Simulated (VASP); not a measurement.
# Mg7InF16 (a cell with a defect) in VASP: single point with PBE

Aim: the single point of Mg7InF16 (a cell with a defect) with PBE.

Program: VASP 6.6.1. These are calculated values, not measurements. Logs are shortened: lines on timing, memory, paths and dates and some standing lists are left out, and cuts for length are marked.

## 1. The structure

The cell holds a defect, 24 atoms: a = 7.089 Å, b = 7.089 Å, c = 7.089 Å, α = 60.00°, β = 60.00°, γ = 60.00°.

## 2. Single point, PBE

Contents of INCAR:

```
PREC = Accurate
ENCUT = 520
EDIFF = 1E-6
ISMEAR = -1
SIGMA = 0.01
LREAL = Auto
LASPH = True
NELM = 60
ALGO = Fast
ISIF = 2
LWAVE = False
LCHARG = False
GGA = PE
NBANDS = 88
NELECT = 138.0
```

Contents of KPOINTS:

```
Automatic mesh
0
Gamma
  3 3 3
```

Contents of POSCAR:

```
Mg7InF16
1.0
    0.0000000000      5.0123390000      5.0123390000
    5.0123390000      0.0000000000      5.0123390000
    5.0123390000      5.0123390000      0.0000000000
In Mg F
1 7 16
Direct
    0.5000000000      0.0000000000      0.0000000000
    0.0000000000      0.5000000000      0.5000000000
    0.0000000000      0.0000000000      0.5000000000
    0.5000000000      0.5000000000      0.0000000000
    0.0000000000      0.5000000000      0.0000000000
    0.5000000000      0.0000000000      0.5000000000
    0.0000000000      0.0000000000      0.0000000000
    0.5000000000      0.5000000000      0.5000000000
    0.3364628981      0.4906113057      0.8364628981
    0.8288880964      0.0133357107      0.3288880964
    0.5118748780      0.8281944532      0.3382673995
    0.0136481097      0.3281806292      0.8324485989
    0.8257226621      0.3281806292      0.5136481097
    0.3216632693      0.8281944532      0.0118748780
    0.3324485989      0.3281806292      0.3257226621
    0.8382673995      0.8281944532      0.8216632693
    0.1617326005      0.1718055468      0.1783367307
    0.6675514011      0.6718193708      0.6742773379
    0.6783367307      0.1718055468      0.9881251220
    0.1742773379      0.6718193708      0.4863518903
    0.9863518903      0.6718193708      0.1675514011
    0.4881251220      0.1718055468      0.6617326005
    0.1711119036      0.9866642893      0.6711119036
    0.6635371019      0.5093886943      0.1635371019
```

Potentials or basis: VASP PAW PBE potentials, release 64 (In_d, Mg, F).

Run with:

```bash
> cat potpaw_PBE.64/In_d/POTCAR potpaw_PBE.64/Mg/POTCAR potpaw_PBE.64/F/POTCAR > POTCAR
> mpirun -np 1 vasp_std > vasp.out
```

OUTCAR:

```text
PREC = Accurate
   ENCUT = 520
   EDIFF = 1E-6
   ISMEAR = -1
   LREAL = Auto
   LASPH = True
   NELM = 60
   ISIF = 2
   GGA = PE
   NELECT = 138.0

 ion  position               nearest neighbor table
   1  0.500  0.000  0.000-  11 2.10  22 2.10  17 2.10  16 2.10  19 2.10  14 2.10   9 2.84  24 2.84
                             7 3.54   4 3.54   6 3.54   3 3.54   6 3.54   8 3.54   4 3.54   5 3.54
   2  0.000  0.500  0.500-  12 2.07  21 2.07  18 2.07  15 2.07  20 2.07  13 2.07   3 3.54   5 3.54
                             8 3.54   4 3.54   5 3.54   7 3.54   3 3.54   6 3.54   7 3.54   4 3.54
   3  0.000  0.000  0.500-  16 2.00  17 2.00  13 2.04  20 2.04  10 2.05  23 2.05   2 3.54   6 3.54
                             7 3.54   1 3.54   5 3.54   7 3.54   2 3.54   5 3.54   8 3.54   1 3.54
   4  0.500  0.500  0.000-  15 2.03  18 2.03  14 2.04  19 2.04   9 2.05  24 2.05   1 3.54   5 3.54
                             8 3.54   2 3.54   6 3.54   8 3.54   1 3.54   6 3.54   7 3.54   2 3.54
   5  0.000  0.500  0.000-  12 2.03  21 2.03  17 2.04  16 2.04   9 2.05  24 2.05   2 3.54   4 3.54
                             7 3.54   2 3.54   3 3.54   8 3.54   1 3.54   3 3.54   7 3.54   1 3.54
   6  0.500  0.000  0.500-  11 2.00  22 2.00  18 2.04  15 2.04  10 2.05  23 2.05   1 3.54   3 3.54
                             8 3.54   1 3.54   4 3.54   7 3.54   2 3.54   4 3.54   8 3.54   2 3.54
   7  0.000  0.000  0.000-  14 2.00  19 2.00  12 2.04  21 2.04  10 2.05  23 2.05   1 3.54   3 3.54
                             5 3.54   2 3.54   3 3.54   6 3.54   2 3.54   4 3.54   5 3.54   1 3.54
   8  0.500  0.500  0.500-  13 2.03  20 2.03  11 2.04  22 2.04   9 2.05  24 2.05   2 3.54   4 3.54
                             6 3.54   1 3.54   4 3.54   5 3.54   1 3.54   3 3.54   6 3.54   2 3.54
   9  0.336  0.491  0.836-   4 2.05   5 2.05   8 2.05   1 2.84
  10  0.829  0.013  0.329-   6 2.05   7 2.05   3 2.05
  11  0.512  0.828  0.338-   6 2.00   8 2.04   1 2.10
  12  0.014  0.328  0.832-   5 2.03   7 2.04   2 2.07
  13  0.826  0.328  0.514-   8 2.03   3 2.04   2 2.07
  14  0.322  0.828  0.012-   7 2.00   4 2.04   1 2.10
  15  0.332  0.328  0.326-   4 2.03   6 2.04   2 2.07
  16  0.838  0.828  0.822-   3 2.00   5 2.04   1 2.10
  17  0.162  0.172  0.178-   3 2.00   5 2.04   1 2.10
  18  0.668  0.672  0.674-   4 2.03   6 2.04   2 2.07
  19  0.678  0.172  0.988-   7 2.00   4 2.04   1 2.10
  20  0.174  0.672  0.486-   8 2.03   3 2.04   2 2.07
  21  0.986  0.672  0.168-   5 2.03   7 2.04   2 2.07
  22  0.488  0.172  0.662-   6 2.00   8 2.04   1 2.10
  23  0.171  0.987  0.671-   6 2.05   7 2.05   3 2.05
  24  0.664  0.509  0.164-   4 2.05   5 2.05   8 2.05   1 2.84

  LATTYP: Found a face centered cubic cell.
 ALAT       =    10.0246780000

  Lattice vectors:

 A1 = (   0.0000000000,   5.0123390000,   5.0123390000)
 A2 = (   5.0123390000,   0.0000000000,   5.0123390000)
 A3 = (   5.0123390000,   5.0123390000,   0.0000000000)

[... 165 lines left out ...]
   NUPDOWN=      -1.0000    fix difference up-down
   EMIN   =  10.00;   EMAX   =-10.00  energy-range for DOS
   EFERMI =   0.00;   METHOD = LEGACY
   ISMEAR =    -1;   SIGMA  =   0.01  broadening in eV -4-tet -1-fermi 0-gaus
   EFERMI_NEDOS =   21; number of points for ismear=-14 and -15
   IALGO  =     68    algorithm
   IMIX   =      4    mixing-type and parameters
     AMIX     =   0.40;   BMIX     =  1.00
     AMIX_MAG =   1.60;   BMIX_MAG =  1.00
  volume/ion in A,a.u.               =      10.49        70.82
  Fermi-wavevector in a.u.,A,eV,Ry     =   1.339628  2.531529 24.417045  1.794602
  Thomas-Fermi vector in A             =   2.468004
   LORBIT       =      0    0 simple, 1 ext, 2 COOP (PROOUT), +10 PAW based schemes
   GGA     = PE    functional components
   LHFCALC =     F    Hartree Fock is set to
   AEXX    =    0.0000 exact exchange contribution
   IVDW    =     0    specifies the selected vdW correction
   LEPSILON=     F    determine dielectric tensor
   LRPA    =     F    only Hartree local field effects (RPA)
 non-spin polarized calculation
 RMM-DIIS sequential band-by-band and
  energy-cutoff  :      520.00
  volume of cell :      251.86
 maximum number of plane-waves:      6855
 NGX is ok and might be reduce to    54
   NGX = 27   NGY = 27   NGZ = 27

 number of electron     137.9999963 magnetization

 Free energy of the ion-electron system (eV)
  ---------------------------------------------------
  ext. energy  EPLUGINS =         0.00000000
  ---------------------------------------------------
  free energy    TOTEN  =      -125.09520174 eV

  energy without entropy =     -125.09520174  energy(sigma->0) =     -125.09520174

 E-fermi :   0.2792     XC(G=0): -10.1865

 val. band max:       -0.0217485808   @ k =   0.0000   0.0000   0.0000
 cond. band min:       5.1604409663   @ k =   0.0000   0.0000   0.0000
 fundamental gap:      5.1821895471
 Fermi energy:         0.2792243341

 k-point     1 :       0.0000    0.0000    0.0000
  band No.  band energies     occupation
      1     -21.3170      2.00000
      2     -20.9019      2.00000
      3     -20.9019      2.00000
      4     -20.8914      2.00000
      5     -20.8914      2.00000
      6     -20.7729      2.00000
[... 493 lines left out ...]
     80      12.7539      0.00000
     81      12.9950      0.00000
 [bands above 81 left out]

------------------------ aborting loop because EDIFF is reached ----------------------------------------

  FORCE on cell =-STRESS in cart. coord.  units (eV):
  Direction    XX          YY          ZZ          XY          YZ          ZX
  --------------------------------------------------------------------------------------
  -------------------------------------------------------------------------------------
  Total       -3.3610249     -3.3610249     -3.3610249      0.6840424      0.6840424     -0.6840424
  in kB      -21.3811475    -21.3811475    -21.3811475      4.3515331      4.3515331     -4.3515331
  external PRESSURE =     -21.3811475 kB  Pullay stress =       0.0000000 kB

 VOLUME and BASIS-vectors are now :
 -----------------------------------------------------------------------------
  energy-cutoff  :      520.00
  volume of cell :      251.86
      direct lattice vectors                 reciprocal lattice vectors
     0.000000000  5.012339000  5.012339000    -0.099753828  0.099753828  0.099753828
     5.012339000  0.000000000  5.012339000     0.099753828 -0.099753828  0.099753828
     5.012339000  5.012339000  0.000000000     0.099753828  0.099753828 -0.099753828

 POSITION                                       TOTAL-FORCE (eV/Angst)
 -----------------------------------------------------------------------------------
      0.00000      2.50617      2.50617        -0.000000      0.000000      0.000000
      5.01234      2.50617      2.50617        -0.000000     -0.000000      0.000000
      2.50617      2.50617      0.00000        -0.000000      0.000000      0.000000
      2.50617      2.50617      5.01234        -0.000000      0.000000      0.000000
      2.50617      0.00000      2.50617        -0.000000     -0.000000      0.000000
      2.50617      5.01234      2.50617        -0.000000      0.000000      0.000000
[... 16 lines left out ...]
      8.30934      4.22151      5.80317         0.002048     -0.002048      0.002048
      3.37293      4.14558      5.87910        -0.001419      0.001419     -0.001419
 -----------------------------------------------------------------------------------
    total drift:                               -0.000000      0.000000      0.000000

  FREE ENERGIE OF THE ION-ELECTRON SYSTEM (eV)
  ---------------------------------------------------
  free  energy   TOTEN  =      -125.0952017354 eV

  energy  without entropy=     -125.0952017354  energy(sigma->0) =     -125.09520174
```

OSZICAR:

```text
N       E                     dE             d eps       ncg     rms          rms(c)
DAV:   1     0.142090099515E+04    0.14209E+04   -0.72176E+04  1072   0.163E+03
DAV:   2     0.219784541500E+02   -0.13989E+04   -0.13307E+04  1200   0.423E+02
DAV:   3    -0.130013855270E+03   -0.15199E+03   -0.15008E+03  1184   0.155E+02
[... 14 lines left out ...]
RMM:  18    -0.125095210212E+03   -0.53351E-05   -0.18989E-05  1360   0.158E-02    0.325E-02
RMM:  19    -0.125095235156E+03   -0.24945E-04   -0.43305E-05  1269   0.237E-02    0.627E-02
RMM:  20    -0.125095201797E+03    0.33359E-04   -0.19390E-04  1827   0.490E-02    0.940E-03
RMM:  21    -0.125095202929E+03   -0.11320E-05   -0.58995E-06  1136   0.972E-03    0.152E-02
RMM:  22    -0.125095201681E+03    0.12478E-05   -0.34036E-06   958   0.804E-03    0.506E-03
RMM:  23    -0.125095201735E+03   -0.54275E-07   -0.26489E-06   817   0.675E-03
   1 F= -.12509520E+03 E0= -.12509520E+03  d E =-.226651E-14
```

stdout:

```text
POSCAR found type information on POSCAR InMgF
 POSCAR found :  3 types and      24 ions
 scaLAPACK will be used
 LDA part: xc-table for (Slater+PW92), standard interpolation
 POSCAR, INCAR and KPOINTS ok, starting setup
 FFT: planning ... GRIDC
 FFT: planning ... GRID_SOFT
 FFT: planning ... GRID
 WAVECAR not read
 entering main loop
 the old and the new charge density differ
 old charge density:   139.00000 new  138.00000
    0.208E+01
```

Run time: 3.2 min. Hardware: 1 thread of Intel Xeon 6975P-C (Granite Rapids), shared host; peak memory 0.43 GiB.

Results:

```yaml
Free_energy: -125.0952 eV
Largest_force: 0.080 eV/Å
Band_gap_on_the_k_mesh: 5.18 eV, direct
```

Forces on the atoms (eV/Å):
```
In   0.000  0.000  0.000
Mg   0.000  0.000  0.000
Mg   0.000  0.000  0.000
Mg   0.000  0.000  0.000
Mg   0.000  0.000  0.000
Mg   0.000  0.000  0.000
Mg   0.000  0.000  0.000
Mg   0.000  0.000  0.000
F    0.001 -0.001  0.001
F   -0.002  0.002 -0.002
F    0.033  0.064 -0.034
F    0.001 -0.001  0.003
F    0.003 -0.001  0.001
F   -0.034 -0.033 -0.064
F    0.001 -0.003  0.001
F   -0.064  0.034  0.033
F    0.064 -0.034 -0.033
F   -0.001  0.003 -0.001
F    0.034  0.033  0.064
F   -0.003  0.001 -0.001
F   -0.001  0.001 -0.003
F   -0.033 -0.064  0.034
F    0.002 -0.002  0.002
F   -0.001  0.001 -0.001
```

Levels at points of the mesh, in eV from the valence-band top:
```tsv
k point	band 66	band 67	band 68	band 69	band 70	band 71	band 72	band 73
(0.00, 0.00, 0.00)	-0.14	-0.11	-0.11	0.00	5.18	8.55	10.12	10.80
```

Caveat: the cell carries a net charge on a neutralising background, which shifts energy and pressure; the cell is charged against a uniform background, so pressure and absolute levels hang on convention; spin-orbit coupling is left out, which moves the levels of the heavy elements. Expect the measured gap to be larger: semilocal functionals such as PBE lack the derivative discontinuity.
